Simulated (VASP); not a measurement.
# Lattice of FeCO3 (Siderite) across functionals and dispersion corrections, part 2 of 4

Aim: relax FeCO3 (Siderite) at several levels and hold each cell against experiment. The start is a cell from a database of measured crystal structures.

VASP 6.6.1, plane waves and PAW; the level of theory is named at each step.

Still holding for the runs below: The magnetic state follows from one typed start and may not be the lowest.

So far: The starting structure; Relaxation with LDA.

**2. Relaxation with LDA (continued)**

Level of this step: LDA, spin-polarised from a ferromagnetic start; plane waves and PAW (Fe, C, O) (VASP).

Step by step:

```
step  energy less that of the first step (eV)  largest force (eV/Å)  pressure (GPa)  volume (Å³)
   1                                   0.0000                0.5994           -7.23        97.56
   2                                  -0.2472                0.1796           -2.58        91.47
   3                                  -0.2537                0.3230           -1.41        90.40
   4                                  -0.2175                0.8832            5.80        88.73
   5                                  -0.2594                0.0119            0.42        89.94
   6                                  -0.2670                0.0075            0.30        89.89
   7                                  -0.2777                0.0117           -0.10        89.72
   8                                  -0.2778                0.0126           -0.10        89.70
   9                                  -0.2778                0.0139           -0.09        89.70
  10                                  -0.2778                0.0309           -0.12        89.60
  11                                  -0.2778                0.0094           -0.14        89.64
  12                                  -0.2778                0.0015            0.04        89.57
```

```
conventional cell, symmetrised  before   after  change
                         a (Å)   4.689   4.636  -1.1 %
                         b (Å)   4.689   4.636  -1.1 %
                         c (Å)  15.373  14.436  -6.1 %
              volume (Å³/atom)    9.76    8.96  -8.2 %
```

The atoms that moved most (Å, as changes of fractional coordinates times the final cell):

```
atom      dx      dy     dz  length
  O5   0.018   0.000  0.000   0.018
  O8  -0.018   0.000  0.000   0.018
  O7  -0.009  -0.015  0.000   0.018
  O6  -0.009   0.015  0.000   0.018
 O10   0.009   0.015  0.000   0.018
  O9   0.009  -0.015  0.000   0.018
```

The relaxed structure:

```xyz
10
Lattice="2.3180 4.0150 0.0000 -2.3180 4.0150 0.0000 0.0000 -2.6766 4.8120" Properties=species:S:1:pos:R:3 pbc="T T T"
Fe    0.0000    0.0000    0.0000
Fe    0.0000    2.6766    2.4060
C     0.0000    0.0000    3.6090
C     0.0000    5.3533    1.2030
O    -1.0288    4.0150    3.6090
O    -0.6446    1.1165    3.6090
O     1.6734    2.8984    3.6090
O     1.0288    1.3383    1.2030
O     0.6446    4.2367    1.2030
O    -1.6734    2.4549    1.2030
```

This step gave:

| Property | Result |
| --- | --- |
| electrons | 60 |
| bands | 49 |
| irreducible k-points | 32 |
| symmetry operations | 12 |
| free energy (TOTEN) | -84.6531 eV |
| energy at zero smearing | -84.6107 eV |
| Fermi energy | 5.185 eV |
| pressure | 0.04039 GPa |
| moment of the cell, from the last line of the log | 8 μB |
| metallic | yes |
| SCF cycles over all ionic steps | 107 |

Spin moment in the PAW sphere by atom:

```
atom  spin moment in the PAW sphere (μB)
 Fe1                                3.54
 Fe2                                3.54
  C3                                0.02
  C4                                0.02
  O5                                0.10
  O6                                0.10
  O7                                0.10
  O8                                0.10
  O9                                0.10
 O10                                0.10
```

It ends with a largest force of 0.002 eV/Å and a pressure of 0.04 GPa. The volume lies -8.2 % from that of the database's start, which holds the thermal and zero-point expansion of its experiment. LDA is known to overbind. The conventional cell has a = 4.636 and c = 14.436 Å.

**3. Relaxation with PBEsol**

This step: PBEsol, spin-polarised from a ferromagnetic start; plane waves and PAW (Fe, C, O) (VASP 6.6.1).

PBEsol restores the gradient expansion of exchange and is tuned for the cells of solids.

Input file INCAR:

```
SYSTEM = FeCO3
PREC = Accurate
ENCUT = 560
EDIFF = 1E-06
NELM = 100
ISMEAR = -1
SIGMA = 0.05
LREAL = .FALSE.
ALGO = Normal
GGA = PS
NBANDS = 49
ISPIN = 2
MAGMOM = 3 3 0 0 0 0 0 0 0 0
LASPH = .TRUE.
LMAXMIX = 4
LORBIT = 11
LWAVE = .FALSE.
LCHARG = .FALSE.
KPAR = 8
IBRION = 2
NSW = 60
ISIF = 3
EDIFFG = -0.01
```

Input file POSCAR:

```
FeCO3
1.0
    2.3443500000      4.0605333107      0.0000000000
   -2.3443500000      4.0605333107      0.0000000000
    0.0000000000     -2.7070222071      5.1243333333
Fe C O
2 2 6
Direct
    0.0000000000      0.0000000000      0.0000000000
    0.5000000000      0.5000000000      0.5000000000
    0.2500000000      0.2500000000      0.7500000000
    0.7500000000      0.7500000000      0.2500000000
    0.5243000000      0.9757000000      0.7500000000
    0.2500000000      0.5243000000      0.7500000000
    0.9757000000      0.2500000000      0.7500000000
    0.4757000000      0.0243000000      0.2500000000
    0.7500000000      0.4757000000      0.2500000000
    0.0243000000      0.7500000000      0.2500000000
```

Input file KPOINTS:

```
Automatic mesh
0
Gamma
6 6 6
0 0 0
```

Potentials, in the order of the species: Fe, C and O (PBE family, release 64).

The run is started by

```bash
mpirun -np 8 vasp_std
```

Log:

```text
[banner, memory and clock lines left out]
running    8 mpi-ranks, on    1 nodes
 distrk:  each k-point on    1 cores,    8 groups
 distr:  one band on    1 cores,    1 groups

 POSCAR found type information on POSCAR FeC O
 POSCAR found :  3 types and      10 ions
 [... a notice as in an earlier step ...]

 [... a notice as in an earlier step ...]

 LDA part: xc-table for (Slater+PW92), standard interpolation
 POSCAR, INCAR and KPOINTS ok, starting setup
 FFT: planning ... GRIDC
 FFT: planning ... GRID_SOFT
 FFT: planning ... GRID
 WAVECAR not read
 entering main loop
       N       E                     dE             d eps       ncg     rms          rms(c)
DAV:   1     0.677471487521E+03    0.67747E+03   -0.29074E+04  6296   0.141E+03
DAV:   2    -0.118798385932E+01   -0.67866E+03   -0.60928E+03  6703   0.385E+02
DAV:   3    -0.853626910509E+02   -0.84175E+02   -0.78876E+02  7142   0.152E+02
DAV:   4    -0.887070511894E+02   -0.33444E+01   -0.32750E+01  8206   0.314E+01
DAV:   5    -0.888284673506E+02   -0.12142E+00   -0.12121E+00  8440   0.578E+00    0.304E+01
DAV:   6    -0.874586437858E+02    0.13698E+01   -0.12773E+02  9176   0.743E+01    0.544E+01
DAV:   7    -0.801316713126E+02    0.73270E+01   -0.41172E+01  8306   0.935E+01    0.142E+01
DAV:   8    -0.803580780997E+02   -0.22641E+00   -0.41584E+00  7672   0.888E+00    0.730E+00
DAV:   9    -0.802484690454E+02    0.10961E+00   -0.67781E-01  9612   0.761E+00    0.304E+00
DAV:  10    -0.802444171496E+02    0.40519E-02   -0.18224E-01  8824   0.238E+00    0.166E+00
DAV:  11    -0.802370699278E+02    0.73472E-02   -0.29739E-02  8706   0.115E+00    0.555E-01
DAV:  12    -0.802368248312E+02    0.24510E-03   -0.37940E-03  8856   0.614E-01    0.302E-01
DAV:  13    -0.802355993890E+02    0.12254E-02   -0.20665E-03  9527   0.606E-01    0.836E-02
DAV:  14    -0.802355940817E+02    0.53073E-05   -0.51606E-04  9727   0.169E-01    0.486E-02
DAV:  15    -0.802355836159E+02    0.10466E-04   -0.57569E-05  9306   0.100E-01    0.229E-02
DAV:  16    -0.802355824636E+02    0.11523E-05   -0.13997E-05  8061   0.211E-02    0.126E-02
DAV:  17    -0.802355822637E+02    0.19988E-06   -0.33725E-06  6110   0.235E-02
   1 F= -.80235582E+02 E0= -.80192884E+02  d E =-.802356E+02  mag=     7.9999
 curvature:   0.00 expect dE= 0.000E+00 dE for cont linesearch  0.000E+00
 trial: gam= 0.00000 g(F)=  0.183E+00 g(S)=  0.526E-01 ort = 0.000E+00 (trialstep = 0.100E+01)
 search vector abs. value=  0.236E+00
 bond charge predicted
       N       E                     dE             d eps       ncg     rms          rms(c)
DAV:   1    -0.802345340842E+02    0.10484E-02   -0.52685E+01  6280   0.357E+01    0.400E+00
DAV:   2    -0.801797206383E+02    0.54813E-01   -0.21543E+00  9398   0.111E+01    0.277E+00
DAV:   3    -0.801379111097E+02    0.41810E-01   -0.15319E-01  9261   0.398E+00    0.190E+00
DAV:   4    -0.801283656517E+02    0.95455E-02   -0.27930E-02  9121   0.105E+00    0.823E-01
DAV:   5    -0.801257054010E+02    0.26603E-02   -0.44187E-03  9154   0.649E-01    0.320E-01
DAV:   6    -0.801252755879E+02    0.42981E-03   -0.90999E-04  8577   0.177E-01    0.846E-02
DAV:   7    -0.801252674960E+02    0.80919E-05   -0.15298E-04  7727   0.927E-02    0.333E-02
DAV:   8    -0.801252683622E+02   -0.86613E-06   -0.13964E-05  9084   0.225E-02    0.199E-02
DAV:   9    -0.801252688184E+02   -0.45619E-06   -0.16257E-06  5814   0.130E-02
   2 F= -.80125269E+02 E0= -.80084396E+02  d E =0.110313E+00  mag=     8.0000
[... from here on, the cycles between the ionic steps are left out ...]
   3 F= -.80273295E+02 E0= -.80231130E+02  d E =-.377129E-01  mag=     8.0000
   4 F= -.80312001E+02 E0= -.80271605E+02  d E =-.387063E-01  mag=     8.0000
   5 F= -.80312004E+02 E0= -.80271590E+02  d E =-.387091E-01  mag=     8.0000
   6 F= -.80314153E+02 E0= -.80273747E+02  d E =-.214824E-02  mag=     8.0000
   7 F= -.80317086E+02 E0= -.80276750E+02  d E =-.508194E-02  mag=     8.0000
   8 F= -.80317912E+02 E0= -.80277582E+02  d E =-.826016E-03  mag=     8.0000
   9 F= -.80318049E+02 E0= -.80277725E+02  d E =-.962562E-03  mag=     8.0000
  10 F= -.80318050E+02 E0= -.80277729E+02  d E =-.963865E-03  mag=     8.0000
  11 F= -.80318016E+02 E0= -.80277693E+02  d E =-.930014E-03  mag=     8.0000
  12 F= -.80318049E+02 E0= -.80277728E+02  d E =-.963261E-03  mag=     8.0000
  13 F= -.80318081E+02 E0= -.80277774E+02  d E =-.317714E-04  mag=     8.0000
 ZBRENT: can't locate minimum, use default step
 trial-energy change:   -0.000032  1 .order   -0.000033   -0.000036   -0.000030
 step:   0.7705(harm=  1.1873)  dis= 0.00012  next Energy=   -80.318160 (dE=-0.110E-03)
 bond charge predicted
       N       E                     dE             d eps       ncg     rms          rms(c)
DAV:   1    -0.803184524270E+02   -0.37085E-03   -0.91126E-03  7118   0.569E-01    0.127E-01
DAV:   2    -0.803181767621E+02    0.27566E-03   -0.51979E-04  7511   0.131E-01    0.590E-02
DAV:   3    -0.803181507864E+02    0.25976E-04   -0.97366E-05  8276   0.741E-02    0.334E-02
DAV:   4    -0.803181474282E+02    0.33582E-05   -0.69292E-06  8229   0.174E-02    0.151E-02
DAV:   5    -0.803181465884E+02    0.83982E-06   -0.10615E-06  5240   0.741E-03
  14 F= -.80318147E+02 E0= -.80277873E+02  d E =-.971029E-04  mag=     8.0000
 curvature:  -0.67 expect dE=-0.134E-04 dE for cont linesearch -0.121E-04
 trial: gam=-0.20908 g(F)=  0.770E-07 g(S)=  0.200E-04 ort = 0.678E-04 (trialstep = 0.308E+00)
 search vector abs. value=  0.275E-05
 reached required accuracy - stopping structural energy minimisation
```

It took 19 min on 8 MPI ranks of AMD EPYC 7571, shared host; peak memory 3.6 GiB.

Parts of OUTCAR (step 3):

```text
 Found     32 irreducible k-points:

   NELECT =      60.0000    total number of electrons

 E-fermi :   5.0638

 spin component 1
 k-point     1 :       0.0000    0.0000    0.0000
  band No.  band energies     occupation
    ...
     30       2.3630      1.00000
     31       2.9028      1.00000
     32       2.9028      1.00000
     33       4.1173      1.00000
     34       4.1173      1.00000
     35       7.2024      0.00000
     36       7.6424      0.00000
     37       7.7488      0.00000
     38      12.1427      0.00000
     39      14.1238      0.00000
    ...

 k-point     2 :       0.1667    0.0000    0.0000
  band No.  band energies     occupation
    ...
     30       2.3645      1.00000
     31       2.9130      1.00000
     32       3.0020      1.00000
     33       3.9925      1.00000
     34       4.0289      1.00000
     35       7.3919      0.00000
     36       7.7125      0.00000
     37       8.1898      0.00000
     38      12.5457      0.00000
     39      13.2576      0.00000
    ...

 k-point     3 :       0.3333   -0.0000    0.0000
  band No.  band energies     occupation
    ...
     30       2.3888      1.00000
     31       3.1127      1.00000
     32       3.2585      1.00000
     33       3.7497      1.00000
     34       3.8506      1.00000
     35       7.6976      0.00000
     36       7.7033      0.00000
     37       9.3438      0.00000
     38      11.9456      0.00000
     39      12.5595      0.00000
    ...

 k-point     4 :       0.5000   -0.0000    0.0000
  band No.  band energies     occupation
    ...
     30       2.3000      1.00000
     31       3.5023      1.00000
     32       3.5023      1.00000
     33       3.5356      1.00000
     34       3.5356      1.00000
     35       7.7659      0.00000
     36       7.7659      0.00000
     37      10.6117      0.00000
     38      10.6117      0.00000
     39      12.4440      0.00000
    ...

  Total       -0.0195000     -0.0195000     -0.0581086      0.0000000     -0.0000000      0.0000000
  in kB       -0.3325343     -0.3325343     -0.9909255      0.0000000     -0.0000000      0.0000000
  external PRESSURE =      -0.5519980 kB  Pullay stress =       0.0000000 kB

  energy-cutoff  :      560.00
  volume of cell :       93.95
      direct lattice vectors                 reciprocal lattice vectors
     2.338959145  4.051196076 -0.000000000     0.213770301  0.123420341  0.067236483
    -2.338959145  4.051196076 -0.000000000    -0.213770301  0.123420341  0.067236483
    -0.000000000 -2.700797384  4.957625976     0.000000000  0.000000000  0.201709448

 POSITION                                       TOTAL-FORCE (eV/Angst)
 -----------------------------------------------------------------------------------
      0.00000      0.00000      0.00000        -0.000000      0.000000      0.000000
     -0.00000      2.70080      2.47881        -0.000000      0.000000      0.000000
     -0.00000      0.00000      3.71822        -0.000000     -0.000000      0.000000
     -0.00000      5.40159      1.23941        -0.000000     -0.000000      0.000000
     -1.04324      4.05120      3.71822        -0.000516     -0.000000      0.000000
     -0.64786      1.12213      3.71822         0.000258     -0.000447      0.000000
      1.69110      2.92907      3.71822         0.000258      0.000447     -0.000000
      1.04324      1.35040      1.23941         0.000516     -0.000000      0.000000
      0.64786      4.27947      1.23941        -0.000258      0.000447     -0.000000
     -1.69110      2.47253      1.23941        -0.000258     -0.000447      0.000000
 -----------------------------------------------------------------------------------
    total drift:                               -0.000000      0.000000      0.000000

  FREE ENERGIE OF THE ION-ELECTRON SYSTEM (eV)
  ---------------------------------------------------
  free  energy   TOTEN  =       -80.3181465884 eV

  energy  without entropy=      -80.2375991664  energy(sigma->0) =      -80.27787288

 total charge
# of ion       s       p       d       tot
------------------------------------------
    1        0.275   0.357   6.075   6.707
    2        0.275   0.357   6.075   6.707
    3        0.846   1.699   0.000   2.544
    4        0.846   1.699   0.000   2.544
    5        1.556   3.582   0.000   5.138
    6        1.556   3.582   0.000   5.138
    7        1.556   3.582   0.000   5.138
    8        1.556   3.582   0.000   5.138
    9        1.556   3.582   0.000   5.138
   10        1.556   3.582   0.000   5.138
--------------------------------------------------
tot         11.579  25.601  12.150  49.329

 magnetization (x)
# of ion       s       p       d       tot
------------------------------------------
    1        0.016   0.017   3.555   3.587
    2        0.016   0.017   3.555   3.587
    3        0.002   0.018   0.000   0.020
    4        0.002   0.018   0.000   0.020
    5        0.011   0.078   0.000   0.089
    6        0.011   0.078   0.000   0.089
    7        0.011   0.078   0.000   0.089
    8        0.011   0.078   0.000   0.089
    9        0.011   0.078   0.000   0.089
   10        0.011   0.078   0.000   0.089
--------------------------------------------------
tot          0.102   0.534   7.109   7.746

[... 9 parts as in an earlier step ...]

[... 9 further parts left out ...]
```

CONTCAR:

```
FeCO3
   1.00000000000000
     2.3389591449456666    4.0511960758498304   -0.0000000000008578
    -2.3389591449456666    4.0511960758498304   -0.0000000000008578
    -0.0000000000000000   -2.7007973838677164    4.9576259762328361
  Fe              C               O
     2     2     6
Direct
     0.0000000000000000    0.0000000000000000    0.0000000000000000
     0.5000000000000000    0.5000000000000000    0.5000000000000000
     0.2500000000000000    0.2500000000000000    0.7500000000000000
     0.7500000000000000    0.7500000000000000    0.2500000000000000
     0.5269868483198826    0.9730131516801174    0.7500000000000000
     0.2499999999999998    0.5269868483198822    0.7499999999999997
     0.9730131516801178    0.2500000000000002    0.7500000000000003
     0.4730131516801174    0.0269868483198826    0.2500000000000000
     0.7500000000000002    0.4730131516801176    0.2500000000000004
     0.0269868483198823    0.7499999999999998    0.2499999999999996
```

The PAW data sets were made with PBE, which is usual practice but a small mismatch for other functionals. Oxides and halides of Fe are often magnetic insulators, and a metal at this level, without U or exact exchange, may be an artefact.

Step by step:

```
step  energy less that of the first step (eV)  largest force (eV/Å)  pressure (GPa)  volume (Å³)
   1                                   0.0000                0.7953           -1.06        97.56
   2                                   0.1103                1.7239           -9.32        96.64
   3                                  -0.0377                0.1138           -3.98        97.26
   4                                  -0.0764                0.0510            0.10        94.06
   5                                  -0.0764                0.0516            0.05        94.08
   6                                  -0.0786                0.0095            0.17        94.06
   7                                  -0.0815                0.1192            0.45        93.97
   8                                  -0.0823                0.0447            0.06        94.02
   9                                  -0.0825                0.0045           -0.20        94.06
  10                                  -0.0825                0.0007           -0.20        94.05
  11                                  -0.0824                0.0228           -0.07        94.04
  12                                  -0.0825                0.0029           -0.18        94.05
  13                                  -0.0825                0.0025           -0.14        94.03
  14                                  -0.0826                0.0005           -0.06        93.95
```

```
conventional cell, symmetrised  before   after  change
                         a (Å)   4.689   4.678  -0.2 %
                         b (Å)   4.689   4.678  -0.2 %
                         c (Å)  15.373  14.873  -3.3 %
              volume (Å³/atom)    9.76    9.40  -3.7 %
```

The atoms that moved most (Å, as changes of fractional coordinates times the final cell):

```
atom      dx      dy     dz  length
  O7  -0.006  -0.011  0.000   0.013
  O6  -0.006   0.011  0.000   0.013
  O9   0.006  -0.011  0.000   0.013
 O10   0.006   0.011  0.000   0.013
  O5   0.013   0.000  0.000   0.013
  O8  -0.013   0.000  0.000   0.013
```

Final coordinates:

```cif
data_structure
_symmetry_space_group_name_H-M 'P 1'
_symmetry_Int_Tables_number 1
_cell_length_a 4.6779
_cell_length_b 4.6779
_cell_length_c 5.6456
_cell_angle_alpha 114.475
_cell_angle_beta 114.475
_cell_angle_gamma 60.000
_cell_volume 93.95
loop_
_atom_site_label
_atom_site_type_symbol
_atom_site_fract_x
_atom_site_fract_y
_atom_site_fract_z
_atom_site_occupancy
Fe1 Fe 0.00000 0.00000 0.00000 1
Fe2 Fe 0.50000 0.50000 0.50000 1
C3 C 0.25000 0.25000 0.75000 1
C4 C 0.75000 0.75000 0.25000 1
O5 O 0.52699 0.97301 0.75000 1
O6 O 0.25000 0.52699 0.75000 1
O7 O 0.97301 0.25000 0.75000 1
O8 O 0.47301 0.02699 0.25000 1
O9 O 0.75000 0.47301 0.25000 1
O10 O 0.02699 0.75000 0.25000 1
```

This step gave:

```
free energy (TOTEN)             : -80.3181 eV
energy at zero smearing         : -80.2779 eV
Fermi energy                    : 5.064 eV
pressure                        : -0.05520 GPa
SCF cycles over all ionic steps : 95
```

Spin moment in the PAW sphere by atom:

```
atom  spin moment in the PAW sphere (μB)
 Fe1                                3.59
 Fe2                                3.59
  C3                                0.02
  C4                                0.02
  O5                                0.09
  O6                                0.09
  O7                                0.09
  O8                                0.09
  O9                                0.09
 O10                                0.09
```

It ends at 9.395 Å³/atom, -3.7 % from the start, with -0.06 GPa left. The conventional cell has a = 4.678 and c = 14.873 Å.

(Part 2 of 4 ends here.)

[Lines on the potential files, build, host, timing and source positions are cut from VASP's logs without a mark.]

[Logs are printed without paths, hosts, clocks, repeated set-up lines and the standing remarks that a program may print on its own settings, such as how far it seeks lower states.]

[Hosts, paths, dates, database ids (printed as entryN), source tags and the programs' standing remarks are cut or masked in the printed files.]

[A measured line is paired with the nearest computed mode of its activity, which favours agreement.]

[In band tables of VASP the shares of atoms and orbitals are scaled to a sum of 1 inside the atoms' spheres.]
